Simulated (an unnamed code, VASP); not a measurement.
# Cross-check of Cu (fcc) between VASP and the unnamed code

One calculation is typed for both programs; each brings its own data sets. How far apart do they land? The cell is taken from a series of runs on this material, whose earlier steps may have relaxed, scaled, displaced or heated it; both programs get it as it stands.

Main program and level: unnamed code; plane waves, with VASP 6.6.1 beside it; PBE0.

## Step 1: Set-up

The structure is cubic, space group Fm-3m (No. 225). The conventional cell has a = 3.631 Å, b = 3.631 Å, c = 3.631 Å, α = 90.00°, β = 90.00°, γ = 90.00°. Nearest to Cu lie 12 Cu at 2.57 Å.

## Step 2: unnamed code: single point, PBE0

The unnamed code runs on its default PAW (the set named soft_2) files.

With cell and atoms fixed, the geometry can't cause a difference; cores, projectors, grids and the points listed under the comparison can.

The input, input.yaml:

```yaml
crystal:
  lattice:
    - [0.0, 1.8152632341, 1.8152632341]
    - [1.8152632341, 0.0, 1.8152632341]
    - [1.8152632341, 1.8152632341, 0.0]
  atoms:
    - { symbol: Cu, position: [0.0, 0.0, 0.0] }
basis:
  ecutwfc: 420
  xc_grid: 2
hamiltonian:
  xc: pbe0
kpoints:
  mp_grid: { grid: [10, 10, 10] }
scf:
  occupations: { method: fermi_dirac, width: 0.05 }
  max_iter: 150
output:
  forces: true
  stress: true
checkpoint:
  write: "../pbe0.run"
  compress: false
  write_wavefunctions: false
  write_every: 100000
```

Command:

```bash
> dft run input.yaml --threads 4 --pin off --max-ram 9420MiB --backend cpu --events-out ev --progress --plain --runs-dir out
```

Numbers of over 12 decimals in the logs are rounded to 6 here.

Log:

```text
Warning: output.stress: scf.convergence.dr2_threshold = 1e-7 eV (the SCF's general default) is looser than the 1e-10 eV advised for a printed stress (1e-10 eV for each atom of the cell: 1). What an SCF threshold leaves in a stress goes as its square root, and in the free energy as the threshold itself, and one threshold admits the most on a small cell: [figures from the program's tests cut] Set scf.convergence.dr2_threshold to 1e-10 eV or tighter. The threshold is an SCF's pass mark: one that does not reach it within its budget of iterations ends unconverged, or closes short of it on a stop that the run arms, and scf.convergence.dr2_threshold's page says what that costs each kind of run
Warning: output.stress: scf.exx.energy_threshold = 1e-6 eV is looser than the 1e-8 eV advised for a stress under a hybrid functional (1e-8 eV for each atom of the cell: 1). Every SCF of the exchange loop can meet its threshold on dr2 while the loop round them stops early: no threshold on dr2 bounds what that leaves in the stress. Set scf.exx.energy_threshold to 1e-8 eV or tighter. The threshold is the loop's pass mark: a loop that does not reach it within its budget of cycles ends unconverged, and scf.exx.energy_threshold's page has the law
Engine: dft, aarch64-unknown-linux-gnu
Pseudopotentials: kind: paw
Pseudopotential: Cu, paw, valence charge 19, recommended cutoff 420 eV (normal), Cu.paw
Functional definition: PBE0
  parameter a = 0.25
  parameter kappa = 0.804
  parameter beta = 0.066725
  exchange = (1 - a)*pbe_x(kappa = kappa, mu = beta*pi^2/3) + a*exact_x
  correlation = pbe_c(beta = beta)
Crystal: 1 atoms, lattice volume = 11.963 Å³
Basis set: ecut = 420 eV, 259 PW (Γ), exchange–correlation on 36×36×36 points (8 copies of the dense FFT grid, shifted against one another)
Bands: 14, of which v1, the nominal top of the filled ones, is band 10 counted from 1 (9 counted from 0)
Symmetry: 48 space group operations
Space group: Fm-3m (ITA 225), of the structure as read, at distance tolerance 2.3e-5 Å
k-points: 47 of 1000
Non-local potential: Cu, projectors of the file, l = 0: 3, l = 1: 2, l = 2: 3, l = 3: 1
PAW form: soft (Blöchl's): semilocal exchange-correlation on the pseudo side does not see the compensation charge
PAW frozen core: Cu, regenerated for the run's functional, and the local potential with it (the file was generated under x = pbe(κ = 0.804, μ = 0.219515), c = pbe(β = 0.066725))
PAW one-centre angular grid: Cu, 590 points (default); XC on 64 Gauss nodes
Initial density: superposition of atomic densities (neutral atoms: chi_scale 0, normalization atom), corrected by the library's trained network
Initial wavefunctions: pseudopotential atomic-orbital guess
Functional: x = pbe(κ = 0.804, μ = 0.219515), c = pbe(β = 0.066725), warm-up for x = 0.75 pbe(κ = 0.804, μ = 0.219515) + 0.25 exact, c = pbe(β = 0.066725)
SCF iter   1: F=—  HF=-6625.162544 eV  |F-HF|=—  |Δ(HF+E_count)|=         —  Δρ=1.49e-3  dr2=1.23e-4  ethr=1.77e-3  ⟨swp⟩=7.1  Hψ=2934  notcnv=0
preconditioner: auto → none  [insulator: Δε(μ)=0.221 eV  Ē_g=16.927 eV  σ=0.050 eV  W_gap=0.59  n_scr=0 (ndim 8)  ℏωp=35.6 eV  f_vac=0.000  D(μ)=0.56/eV (n_scr^D=0)]
iter 2 solved again at ethr=3.35e-8 eV; its pass at ethr=6.47e-7 eV (dr2=6.37e-6 eV) is discarded
SCF iter   2: F=—  HF=-6625.162560 eV  |F-HF|=—  |Δ(HF+E_count)|=   1.59e-5  Δρ=4.22e-4  dr2=6.06e-6  ethr=3.35e-8  ⟨swp⟩=2.3  Hψ=2744  notcnv=0
SCF iter   3: F=—  HF=-6625.162569 eV  |F-HF|=—  |Δ(HF+E_count)|=   9.54e-6  Δρ=1.96e-4  dr2=9.47e-7  ethr=3.19e-8  ⟨swp⟩=2.4  Hψ=1130  notcnv=0
SCF iter   4: F=—  HF=-6625.162573 eV  |F-HF|=—  |Δ(HF+E_count)|=   4.14e-6  Δρ=2.82e-5  dr2=2.72e-8  ethr=4.99e-9  ⟨swp⟩=3.3  Hψ=1403  notcnv=0
SCF iter   5: F=—  HF=-6625.162573 eV  |F-HF|=—  |Δ(HF+E_count)|=   6.09e-8  Δρ=1.43e-5  dr2=1.09e-8  ethr=1.43e-10  ⟨swp⟩=3.0  Hψ=1274  notcnv=0
SCF iter   6: F=—  HF=-6625.162573 eV  |F-HF|=—  |Δ(HF+E_count)|=   1.60e-9  Δρ=3.94e-6  dr2=9.43e-10  ethr=5.72e-11  ⟨swp⟩=2.2  Hψ=1119  notcnv=0
SCF iter   7: F=-6625.162573 eV  HF=-6625.162573 eV  |F-HF|=1.18e-11  |Δ(HF+E_count)|=  2.87e-10  Δρ=6.37e-7  dr2=2.65e-11  ethr=4.96e-12  ⟨swp⟩=3.0  Hψ=1366  notcnv=0
SCF 1 converged in 7 iterations: F = -6625.162573 eV  dr2 = 2.65e-11
  greatest PAW one-centre occupation: 1.000 electrons in one spin orbital (limit 2), on the Cu atom at site 0 (counted from 0), in its partial waves of l = 0
Initial density: handed on by an earlier stage of this run
Initial wavefunctions: those handed on with the density
Functional: x = 0.75 pbe(κ = 0.804, μ = 0.219515) + 0.25 exact, c = pbe(β = 0.066725)
Frozen-core exchange: fock
iter 1 solved again at ethr=1.75e-3 eV; its pass at ethr=1.00e-1 eV (dr2=3.32e-1 eV) is discarded
SCF iter   1: F=—  HF=-6624.308730 eV  |F-HF|=—  |Δ(HF+E_count)|=         —  Δρ=7.10e-2  dr2=3.64e-1  ethr=1.75e-3  ⟨swp⟩=2.1  Hψ=2638  notcnv=0
preconditioner: auto → none  [insulator: Δε(μ)=0.350 eV  Ē_g=20.591 eV  σ=0.050 eV  W_gap=0.71  n_scr=0 (ndim 8)  ℏωp=35.6 eV  f_vac=0.000  D(μ)=0.20/eV (n_scr^D=0)]
[...]
SCF 2 converged in 6 iterations: F = -6624.227278 eV  dr2 = 2.89e-10
hybrid outer 1: dexx = +1.584e-2 eV, tail = 1.47e-2 eV
Frozen-core exchange: fock
[...]
preconditioner: auto → none  [insulator: Δε(μ)=0.470 eV  Ē_g=20.188 eV  σ=0.050 eV  W_gap=0.71  n_scr=0 (ndim 8)  ℏωp=35.6 eV  f_vac=0.000  D(μ)=0.20/eV (n_scr^D=0)]
[...]
SCF 3 stopped early in 6 iterations: F = -6624.245727 eV  dr2 = 1.29e-4
hybrid outer 2: dexx = +5.432e-4 eV, tail = 3.23e-4 eV, Δε = 1.95e-1 eV (about 4.70e-2 eV left of the loop's levels)
Frozen-core exchange: fock
SCF iter   1: F=—  HF=-6624.245551 eV  |F-HF|=—  |Δ(HF+E_count)|=         —  Δρ=9.38e-4  dr2=6.77e-5  ethr=8.49e-6  ⟨swp⟩=2.0  Hψ=1316  notcnv=0
preconditioner: auto → none  [insulator: Δε(μ)=0.473 eV  Ē_g=20.136 eV  σ=0.050 eV  W_gap=0.71  n_scr=0 (ndim 8)  ℏωp=35.6 eV  f_vac=0.000  D(μ)=0.20/eV (n_scr^D=0)]
SCF iter   2: F=—  HF=-6624.245539 eV  |F-HF|=—  |Δ(HF+E_count)|=   1.26e-5  Δρ=1.28e-4  dr2=8.77e-6  ethr=3.24e-7  ⟨swp⟩=2.4  Hψ=1144  notcnv=0
SCF iter   3: F=—  HF=-6624.245539 eV  |F-HF|=—  |Δ(HF+E_count)|=   3.81e-7  Δρ=7.77e-5  dr2=8.52e-6  ethr=5.10e-9  ⟨swp⟩=4.0  Hψ=1551  notcnv=0
SCF iter   4: F=—  HF=-6624.245539 eV  |F-HF|=—  |Δ(HF+E_count)|=   6.34e-8  Δρ=2.15e-5  dr2=8.07e-6  ethr=2.04e-9  ⟨swp⟩=2.0  Hψ=1113  notcnv=0
SCF iter   5: F=—  HF=-6624.245802 eV  |F-HF|=—  |Δ(HF+E_count)|=   2.63e-4  Δρ=2.64e-4  dr2=5.24e-6  ethr=1.62e-10  ⟨swp⟩=4.2  Hψ=2242  notcnv=0
SCF iter   6: F=—  HF=-6624.245800 eV  |F-HF|=—  |Δ(HF+E_count)|=   1.33e-6  Δρ=1.94e-5  dr2=1.04e-7  ethr=1.62e-10  ⟨swp⟩=4.0  Hψ=2016  notcnv=0
SCF iter   7: F=—  HF=-6624.245800 eV  |F-HF|=—  |Δ(HF+E_count)|=   3.20e-8  Δρ=5.32e-6  dr2=5.62e-8  ethr=1.62e-10  ⟨swp⟩=3.2  Hψ=1382  notcnv=0
SCF iter   8: F=—  HF=-6624.245800 eV  |F-HF|=—  |Δ(HF+E_count)|=   1.78e-9  Δρ=1.59e-6  dr2=5.33e-8  ethr=7.21e-12  ⟨swp⟩=3.0  Hψ=1552  notcnv=0
SCF iter   9: F=—  HF=-6624.245801 eV  |F-HF|=—  |Δ(HF+E_count)|=   3.39e-7  Δρ=3.02e-5  dr2=6.99e-8  ethr=1.07e-12 (applied; sched 1.00e-12)  ⟨swp⟩=4.6  Hψ=2044  notcnv=0
SCF iter  10: F=-6624.245801 eV  HF=-6624.245801 eV  |F-HF|=1.13e-10  |Δ(HF+E_count)|=   1.68e-8  Δρ=6.17e-7  dr2=1.04e-9  ethr=1.00e-12  ⟨swp⟩=4.0  Hψ=1961  notcnv=0
SCF 4 converged in 10 iterations: F = -6624.245801 eV  dr2 = 1.04e-9
  Residual-converged pass: ⟨swp⟩=1.0  Hψ=659  notcnv=0  max |occ|·‖R‖ = 1.7e-6 eV (tolerance 2.4e-6 eV)  dr2=1.04e-9  dr2_onsite=4.87e-10  max |Δocc| = 7.6e-16
hybrid outer 3: dexx = +4.387e-6 eV, tail = 4.27e-8 eV, Δε = 1.72e-2 eV (about 3.34e-4 eV left of the loop's levels)
hybrid SCF converged: 3 outer / 22 inner (+7 warm-up), last move |dexx| = 4.39e-6 eV, tail = 4.27e-8 eV
Stability not checked: this state was not tested for a lower state beside it, because the functional holds exact exchange (a hybrid, or Hartree-Fock), whose exchange loop this test does not read (fock_operator; see scf.lower_state_search)
Free energy (F): -6624.245800 eV
Frozen-core exchange: fock
Harris-Foulkes:  -6624.245800 eV  (|F-HF|=1.13e-10)
Internal energy: -6624.244322 eV  (E = F + TS)
E sigma→0 (E₀):  -6624.245061 eV
Entropy (-TS):   -0.001478 eV (-1.478 meV/atom)
Fermi energy:    15.947939 eV
--- Per-component energies (eV) ---
  E_band       = -429.013732
  E_kinetic    = 300.985667
  E_local      = -4099.984638  (includes V_loc(G=0)·N_el)
  E_nonlocal   = 401.794152
  E_hartree    = 1816.462435
  E_xc         = -68.502415
  E_vxc        = -88.303603  (∫ρ·V_xc dr)
  E_exx        = -116.814477  (= α·E_x^exact, valence–valence)
  E_paw        = -1575.594325  (= ΣΔE_a)
  E_vpaw       = -342.801328  (= ΣTr[D̂ρ^β])
  E_aug_tail   = 0.000247  (compensation charges beyond the density's cutoff)
  E_ewald      = -3282.355938
  E_core_change = -0.235031  (= ΣΔE_core)
  E_smearing   = -0.001478  (= −TS)
  E_closure    = -0.000000  (closes the sum)
  Σ components = -6624.245800   (vs F -6624.245800, Δ=-9.09e-13)
--- Forces (eV/Å), atoms counted from 1 ---
  atom   1  Cu    -0.00000000    -0.00000000    -0.00000000
  max |Σ_I F_I| component: 4.31e-32 eV/Å
--- Stress (GPa, compression-positive) ---
        0.187021      -0.000000       0.000000
       -0.000000       0.187021       0.000000
       -0.000000      -0.000000       0.187021
  P = ⅓ Tr σ = 0.1870 GPa (1.870 kbar)
--- Band table (eV; the first three rows and the last of 47) ---
  k-point 0: bands = [... 6 lower, 11.3832, 11.3832, 12.1942, 12.1942, 40.2176, 43.0818]
  k-point 1: bands = [... 6 lower, 11.4550, 11.4550, 12.1746, 12.1746, 37.8840, 41.0429]
  k-point 2: bands = [... 6 lower, 11.5503, 11.5503, 12.2240, 12.2240, 32.7126, 40.4766]
  k-point 46: bands = [... 6 lower, 11.3993, 12.2908, 13.1343, 22.1216, 25.1543, 25.3943]
  guard bands above this table: 2 of the run's 14 bands. The solve was not asked for them (output.publish_guard_bands: true or output.eigenvalues: true publishes all)
```

The job ended after 99 s (4 threads of Arm Neoverse V2, overloaded host).

In the SCF lines HF is the Harris–Foulkes energy and dr2 the Hartree energy of the density residual, in eV; the loop may stop once dr2 is under the threshold and the program's other checks hold. Hψ counts applications of the Hamiltonian.

The run ends at a pressure of 0.19 GPa.

## Step 3: VASP: single point, PBE0

The same cell, functional, mesh and smearing now go to VASP, with its own data sets.

Lines of VASP's logs that name or quote its potential files are left out.

The run reads the wave functions of an earlier VASP run, which isn't shown here.

The input, INCAR:

```
SYSTEM = Cu
PREC = Accurate
ENCUT = 400
EDIFF = 1E-06
NELM = 100
ISMEAR = -1
SIGMA = 0.05
LREAL = .FALSE.
ALGO = Normal
LHFCALC = .TRUE.
AEXX = 0.25
GGA = PE
LASPH = .TRUE.
NBANDS = 11
PRECFOCK = Fast
LORBIT = 11
LWAVE = .FALSE.
LCHARG = .FALSE.
KPAR = 8
ISIF = 2
```

The input, POSCAR:

```
Cu
1.0
    0.0000000000      1.8152632341      1.8152632341
    1.8152632341      0.0000000000      1.8152632341
    1.8152632341      1.8152632341      0.0000000000
Cu
1
Direct
    0.0000000000      0.0000000000      0.0000000000
```

The input, KPOINTS:

```
Automatic mesh
0
Gamma
10 10 10
0 0 0
```

Potentials, in the order of the species: Cu (PBE family, release 64).

Command:

```bash
> mpirun -np 8 vasp_std
```

Log:

```text
[banner, memory and clock lines left out]
running    8 mpi-ranks, on    1 nodes
 distrk:  each k-point on    1 cores,    8 groups
 distr:  one band on    1 cores,    1 groups

 POSCAR found type information on POSCAR Cu
 POSCAR found :  1 types and       1 ions
|                                                                             |
|           W    W    AA    RRRRR   N    N  II  N    N   GGGG   !!!           |
|           W    W   A  A   R    R  NN   N  II  NN   N  G    G  !!!           |
|           W    W  A    A  R    R  N N  N  II  N N  N  G       !!!           |
|           W WW W  AAAAAA  RRRRR   N  N N  II  N  N N  G  GGG   !            |
|           WW  WW  A    A  R   R   N   NN  II  N   NN  G    G                |
|           W    W  A    A  R    R  N    N  II  N    N   GGGG   !!!           |
|                                                                             |
|     For optimal performance we recommend to set                             |
|       NCORE = 2 up to number-of-cores-per-socket                            |
|     NCORE specifies how many cores store one orbital (NPAR=cpu/NCORE).      |
|     This setting can greatly improve the performance of VASP for DFT.       |
|     The default, NCORE=1 might be grossly inefficient on modern             |
|     multi-core architectures or massively parallel machines. Do your        |
|     Unfortunately you need to use the default for GW and RPA                |
|     calculations (for HF NCORE is supported but not extensively tested      |
|     yet).                                                                   |
|                                                                             |

 LDA part: xc-table for (Slater+PW92), standard interpolation
 found WAVECAR, reading the header
 POSCAR, INCAR and KPOINTS ok, starting setup
 FFT: planning ... GRIDC
 FFT: planning ... GRID_SOFT
 FFT: planning ... GRID
 reading WAVECAR
 the WAVECAR file was read successfully
 initial charge from wavefunction
 entering main loop
       N       E                     dE             d eps       ncg     rms          rms(c)
DAV:   1    -0.391034275503E+01   -0.39103E+01   -0.16697E+00  1355   0.181E+01    0.205E+00
DAV:   2    -0.382527566027E+01    0.85067E-01   -0.43591E-01  1196   0.165E+01    0.204E-01
DAV:   3    -0.383726379917E+01   -0.11988E-01   -0.18634E-02  1444   0.221E+00    0.243E-01
DAV:   4    -0.383527328430E+01    0.19905E-02   -0.96699E-03  1178   0.242E+00    0.825E-02
DAV:   5    -0.383542616942E+01   -0.15289E-03   -0.13080E-04  1583   0.157E-01    0.660E-02
DAV:   6    -0.383535719526E+01    0.68974E-04   -0.22271E-04  1199   0.335E-01    0.247E-02
DAV:   7    -0.383534740055E+01    0.97947E-05   -0.46466E-06   831   0.243E-02    0.145E-02
DAV:   8    -0.383534134528E+01    0.60553E-05   -0.42328E-06   974   0.532E-02    0.983E-03
DAV:   9    -0.383533907141E+01    0.22739E-05   -0.10858E-07   601   0.417E-03    0.591E-03
DAV:  10    -0.383533807519E+01    0.99622E-06   -0.17229E-07   598   0.511E-03
   1 F= -.38353381E+01 E0= -.38346020E+01  d E =-.147205E-02
```

From OUTCAR (step 3):

```text
ion  position               nearest neighbor table
   1  0.000  0.000  0.000-

  LATTYP: Found a face centered cubic cell.
 ALAT       =     3.6305264682

 Subroutine GETGRP returns: Found 48 space group operations
 (whereof 48 operations were pure point group operations)

The static configuration has the point symmetry O_h .

 Found     47 irreducible k-points:

   k-points           NKPTS =     47   k-points in BZ     NKDIM =   1000   number of bands    NBANDS=     11

   dimension x,y,z NGX =    18 NGY =   18 NGZ =   18
   dimension x,y,z NGXF=    36 NGYF=   36 NGZF=   36

   ENCUT  =  400.0 eV  29.40 Ry    5.42 a.u.   4.19  4.19  4.19*2*pi/ulx,y,z

   NELECT =      11.0000    total number of electrons

 k-points in reciprocal lattice and weights: Automatic mesh
   0.00000000  0.00000000  0.00000000       0.001
   0.10000000  0.00000000  0.00000000       0.008
   0.20000000  0.00000000  0.00000000       0.008
   0.30000000  0.00000000  0.00000000       0.008
   0.40000000  0.00000000  0.00000000       0.008
   0.50000000  0.00000000  0.00000000       0.004
   0.10000000  0.10000000  0.00000000       0.006
   0.20000000  0.10000000  0.00000000       0.024
   0.30000000  0.10000000  0.00000000       0.024
[...]
-0.30000000  0.40000000  0.20000000       0.024
  -0.30000000  0.50000000  0.20000000       0.012

  exchange ACFDT corr.  =         0.00000000  see jH, gK, PRB 81, 115126

 average (electrostatic) potential at core
       1 -55.7140

 E-fermi :   6.9676

 k-point     1 :       0.0000    0.0000    0.0000
  band No.  band energies     occupation
    ...
      2       2.3625      2.00000
      3       2.3625      2.00000
      4       2.3625      2.00000
      5       3.1674      2.00000
      6       3.1674      2.00000
      7      31.2512      0.00000
      8      34.1759      0.00000
      9      34.1759      0.00000
     10      34.1759      0.00000
     11      36.8041      0.00000

 k-point     2 :       0.1000    0.0000    0.0000
  band No.  band energies     occupation
    ...
      2       2.2924      2.00000
      3       2.4339      2.00000
      4       2.4339      2.00000
      5       3.1480      2.00000
      6       3.1480      2.00000
      7      28.9140      0.00000
      8      32.0936      0.00000
      9      33.3192      0.00000
     10      33.3192      0.00000
     11      38.1220      0.00000

 k-point     3 :       0.2000    0.0000    0.0000
  band No.  band energies     occupation
    ...
      2       2.1798      2.00000
      3       2.5283      2.00000
      4       2.5283      2.00000
      5       3.1975      2.00000
      6       3.1975      2.00000
      7      23.7219      0.00000
      8      31.5136      0.00000
      9      32.2393      0.00000
     10      32.2394      0.00000
     11      38.4119      0.00000

  Total       -0.0712432     -0.0712432     -0.0712432     -0.0000000     -0.0000000      0.0000000
  in kB       -9.5412437     -9.5412437     -9.5412437     -0.0000000     -0.0000000      0.0000000
  external PRESSURE =      -9.5412437 kB  Pullay stress =       0.0000000 kB

  energy-cutoff  :      400.00
  volume of cell :       11.96
      direct lattice vectors                 reciprocal lattice vectors
     0.000000000  1.815263234  1.815263234    -0.275442146  0.275442146  0.275442146
     1.815263234  0.000000000  1.815263234     0.275442146 -0.275442146  0.275442146
     1.815263234  1.815263234  0.000000000     0.275442146  0.275442146 -0.275442146

 POSITION                                       TOTAL-FORCE (eV/Angst)
 -----------------------------------------------------------------------------------
      0.00000      0.00000      0.00000         0.000000     -0.000000     -0.000000
 -----------------------------------------------------------------------------------
    total drift:                                0.000000      0.000000      0.000000

  FREE ENERGIE OF THE ION-ELECTRON SYSTEM (eV)
  ---------------------------------------------------
  free  energy   TOTEN  =        -3.8353380752 eV

  energy  without entropy=       -3.8338660227  energy(sigma->0) =       -3.83460205

 total charge
# of ion       s       p       d       tot
------------------------------------------
    1        0.433   0.344   9.281  10.058

[... 3 further parts left out ...]
```

This run has no spin polarisation. Its electron count is odd, so without a moment it is a metal by construction. The k-mesh is coarse for a metal.

## Step 4: Differences

Known differences besides the potentials themselves: exact exchange at q = 0 is treated differently, which shows on coarse meshes; VASP keeps PBE cores, the unnamed code makes them for the functional; the data sets hold 19 valence electrons in the unnamed code (on its default PAW (the set named soft_2) files) and 11 in VASP; the cutoff is 420 eV in the unnamed code and 400 eV in VASP; VASP takes a coarser grid for exact exchange (PRECFOCK = Fast). Total energies have different zeros and are not compared.

Compared:

```
      quantity  unnamed  VASP  difference
pressure (GPa)    0.19  -0.95       +1.14
```

## Step 5: Summary of results

| Quantity | Value |
| --- | --- |
| difference in pressure (single point, PBE0) | 1.1 GPa |

**Reading.** The difference in pressure is 1.1 GPa (single point, PBE0), beyond the 1 GPa picked in this series as the mark of a large difference. The data sets hold unlike numbers of valence electrons (19 in the unnamed code and 11 in VASP), so part of the differences may come from the potentials. What causes the difference of the single point, PBE0 pair stays open here. How closely two codes agree says nothing of how well the functional describes the real material.

[Lines on the potential files, build, host, timing and source positions are cut from VASP's logs without a mark.]

[Logs are printed without paths, hosts, clocks, repeated set-up lines and the standing remarks that a program may print on its own settings, such as how far it seeks lower states.]

[Hosts, paths, dates, database ids (printed as entryN), source tags and the programs' standing remarks are cut or masked in the printed files.]

[VASP runs that did not converge can be left out without a line of their own.]
